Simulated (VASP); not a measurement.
# I in VASP: further runs, part 2 of 2

VASP 6.6.1.

## Step 5: Molecular dynamics, PBEsol

INCAR

```
PREC = Normal ; ENCUT = 350
EDIFF = 1E-5 ; ISMEAR = -1
SIGMA = 0.1 ; LREAL = False
LASPH = True ; NELM = 120
ALGO = Normal ; ISIF = 2
LWAVE = False ; LCHARG = True
GGA = PS ; NBANDS = 38
IBRION = 0 ; NSW = 15
POTIM = 3.0 ; TEBEG = 100.0
TEEND = 100.0 ; ISYM = 0
NELMIN = 4 ; RANDOM_SEED = 482 0 0
MDALGO = 3 ; LANGEVIN_GAMMA = 5
GGA_COMPAT = False ; MAXMIX = 40
```

KPOINTS

```
Automatic mesh
0
Gamma
  1 1 1
```

POSCAR

```
I
1.0
   -4.1787508800      4.1787508800      4.1787508800
    4.1787508800     -4.1787508800      4.1787508800
    4.1787508800      4.1787508800     -4.1787508800
I
8
Direct
    0.0000000000      0.0000000000      0.0000000000
    0.0000000000      0.0000000000      0.5000000000
    0.0000000000      0.5000000000      0.0000000000
    0.0000000000      0.5000000000      0.5000000000
    0.5000000000      0.0000000000      0.0000000000
    0.5000000000      0.0000000000      0.5000000000
    0.5000000000      0.5000000000      0.0000000000
    0.5000000000      0.5000000000      0.5000000000
```

Potentials or basis: VASP PAW PBE potentials, release 64 (I).

Run with:

```sh
$ cat potpaw_PBE.64/I/POTCAR > POTCAR
$ mpirun -np 1 vasp_gam > vasp.out
```

OUTCAR:

```text
PREC = Normal
   ENCUT = 350
   EDIFF = 1E-5
   ISMEAR = -1
   LREAL = False
   LASPH = True
   NELM = 120
   ISIF = 2
   GGA = PS
   IBRION = 0
   NSW = 15
   POTIM = 3.0
   TEBEG = 100.0
   ISYM = 0
   NELMIN = 4

 ion  position               nearest neighbor table
   1  0.000  0.000  0.000-
   2  0.000  0.000  0.500-
   3  0.000  0.500  0.000-
   4  0.000  0.500  0.500-
   5  0.500  0.000  0.000-
   6  0.500  0.000  0.500-
   7  0.500  0.500  0.000-
   8  0.500  0.500  0.500-

IMPORTANT INFORMATION: All symmetrisations will be switched off!
NOSYMM: (Re-)initialisation of all symmetry stuff for point group C_1.

----------------------------------------------------------------------------------------

                                     Primitive cell

  volume of cell :     291.8767

  direct lattice vectors                    reciprocal lattice vectors
    -4.178750880  4.178750880  4.178750880     0.000000000  0.119652981  0.119652981
     4.178750880 -4.178750880  4.178750880     0.119652981  0.000000000  0.119652981
[... 128 lines left out ...]
  -------------------------------------------------------------------------------------
  Total       14.5505497     14.5503573     14.5500799     -0.0000502      0.0001272      0.0001476
  in kB       79.8712625     79.8702060     79.8686838     -0.0002754      0.0006980      0.0008104
  external PRESSURE =      79.8700508 kB  Pullay stress =       0.0000000 kB
[... 133 lines left out ...]
  ENERGY OF THE ELECTRON-ION-THERMOSTAT SYSTEM (eV)
  ---------------------------------------------------
% ion-electron   TOTEN  =        -3.526264  see above
  kinetic energy EKIN   =         0.096611
  kin. lattice  EKIN_LAT=         0.000000  (temperature   93.43 K)
  nose potential ES     =         0.000000
  nose kinetic   EPS    =         0.000000
  ---------------------------------------------------
  total energy   ETOTAL =        -3.429653 eV

[... ionic steps 4 to 12 ...]

--------------------------------------- Ionic step       13  -------------------------------------------

 number of electron      55.9999999 magnetization

------------------------ aborting loop because EDIFF is reached ----------------------------------------
[... 99 lines left out ...]
--------------------------------------- Ionic step       15  -------------------------------------------

 number of electron      56.0000000 magnetization

 Free energy of the ion-electron system (eV)
  ---------------------------------------------------
  ext. energy  EPLUGINS =         0.00000000
  ---------------------------------------------------
  free energy    TOTEN  =        -3.54166366 eV

  energy without entropy =       -2.69687232  energy(sigma->0) =       -3.11926799

 E-fermi :   4.8096     XC(G=0):  -8.9661

 val. band max:        4.6896484326   @ k =   0.0000   0.0000   0.0000
 cond. band min:       5.0126846799   @ k =   0.0000   0.0000   0.0000
 fundamental gap:      0.3230362473
 Fermi energy:         4.8096411101

 k-point     1 :       0.0000    0.0000    0.0000
  band No.  band energies     occupation
      1      -9.0870      2.00000
      2      -7.6817      2.00000
      3      -7.6723      2.00000
      4      -7.6696      2.00000
      5      -7.6671      2.00000
      6      -7.6661      2.00000
[... 71 lines left out ...]
  ENERGY OF THE ELECTRON-ION-THERMOSTAT SYSTEM (eV)
  ---------------------------------------------------
% ion-electron   TOTEN  =        -3.541664  see above
  kinetic energy EKIN   =         0.093188
  kin. lattice  EKIN_LAT=         0.000000  (temperature   90.12 K)
  nose potential ES     =         0.000000
  nose kinetic   EPS    =         0.000000
  ---------------------------------------------------
  total energy   ETOTAL =        -3.448476 eV
```

CONTCAR:

```text
I
   1.00000000000000
    -4.1787508799999999    4.1787508799999999    4.1787508799999999
     4.1787508799999999   -4.1787508799999999    4.1787508799999999
     4.1787508799999999    4.1787508799999999   -4.1787508799999999
  I
     8
Direct
    -0.0029931184695883    0.0023599756680825   -0.0035936304233786
     0.0051657276052582    0.0011834592720399    0.5029790515526839
     0.0018906713919188    0.4926619121372007   -0.0009198213219814
    -0.0076748887723306    0.4909496750745226    0.4974852608208321
     0.4921691566716188   -0.0057452762639449   -0.0142130721532487
     0.4958499714787048   -0.0042847847703177    0.5004229408334188
     0.5022116458276771    0.5003633242902331   -0.0024071661987277
     0.4950464507721038    0.5050567174640954    0.5012442388182867

 -0.12927963E-03 -0.62829647E-03  0.17531007E-04
 -0.18904965E-03  0.57826557E-03  0.46037126E-03
 -0.56167138E-03  0.10523444E-02 -0.15630370E-04
 -0.74031111E-03 -0.25012171E-03 -0.18725099E-02
 -0.10334162E-02 -0.13384425E-02 -0.37496753E-03
 -0.57333076E-04  0.10433993E-03 -0.20160368E-03
 -0.62640377E-03  0.82141813E-03  0.83335589E-03
  0.14406612E-02 -0.89880267E-03 -0.38170281E-03

           1
   3.00000000000000
  0.10000000E+01  0.00000000E+00  0.00000000E+00  0.00000000E+00
  0.99678764E+00  0.23198625E-02  0.99613443E+00
  0.55385556E-02  0.12808526E-02  0.50311876E+00
  0.22628092E-02  0.49245468E+00  0.99925631E+00
  0.99156317E+00  0.49001178E+00  0.49712974E+00
  0.49155411E+00  0.99374917E+00  0.98493553E+00
  0.49581506E+00  0.99562227E+00  0.50043981E+00
[... 16 lines left out ...]
  0.00000000E+00  0.00000000E+00  0.00000000E+00
  0.00000000E+00  0.00000000E+00  0.00000000E+00
```

Wall time 2.6 min (1 thread of AMD EPYC, shared host); peak memory 0.18 GiB.

The path:
| step | potential energy change (eV) | largest force (eV/Å) | pressure (GPa) | volume (Å³) | temperature (K) |
| --- | --- | --- | --- | --- | --- |
| 1 | 0.0000 | 0.0002 | 7.99 | 291.88 | 105 |
| 2 | -0.0001 | 0.0137 | 7.98 | 291.88 | 105 |
| 3 | -0.0002 | 0.0275 | 7.98 | 291.88 | 93 |
| 4 | -0.0005 | 0.0411 | 7.97 | 291.88 | 86 |
| 5 | -0.0009 | 0.0534 | 7.97 | 291.88 | 84 |
| 6 | -0.0014 | 0.0658 | 7.97 | 291.88 | 84 |
| 7 | -0.0022 | 0.0797 | 7.97 | 291.88 | 84 |
| 8 | -0.0030 | 0.0927 | 7.97 | 291.88 | 82 |
| 9 | -0.0040 | 0.1054 | 7.97 | 291.88 | 79 |
| 10 | -0.0052 | 0.1188 | 7.97 | 291.88 | 80 |
| 11 | -0.0067 | 0.1336 | 7.97 | 291.88 | 83 |
| 12 | -0.0084 | 0.1489 | 7.97 | 291.88 | 88 |
| 13 | -0.0103 | 0.1642 | 7.97 | 291.88 | 89 |
| 14 | -0.0128 | 0.1816 | 7.96 | 291.88 | 89 |
| 15 | -0.0156 | 0.1995 | 7.95 | 291.88 | 90 |

Caveat: the k points lie up to 1.06 Å⁻¹ apart, too coarse for converged energies, forces and pressures; the PAW data sets were made with another functional, which shifts forces and pressure a little; spin-orbit coupling is left out, which moves the levels of the heavy elements.

## Step 6: The runs side by side

| task | cell | cutoff (eV) | gap on the mesh (eV) | pressure (GPa) | largest force (eV/Å) |
| --- | --- | --- | --- | --- | --- |
| single point | as given, atomic positions A | 400 | none | 8.0 | 0.02 |
| single point | as given, atomic positions B | 400 | none | 8.0 | 0.05 |
| single point | as given, atomic positions C | 400 | none | 8.0 | 0.08 |
| molecular dynamics | as given, atomic positions D | 350 | - | - | - |

Alike in all rows: level PBEsol; potentials or basis VASP PAW PBE potentials, release 64 (I); no spin polarisation; k mesh 1 × 1 × 1; smearing fermi-dirac 0.1 eV.

Caveats: all runs use coarse meshes; the PAW data sets were made with another functional, which shifts forces and pressure a little; spin-orbit coupling is left out, which moves the levels of the heavy elements.

Absolute energies hang on the potentials; compare differences alone.

The gap in the log of VASP goes by the Fermi energy; the results here count the filled bands.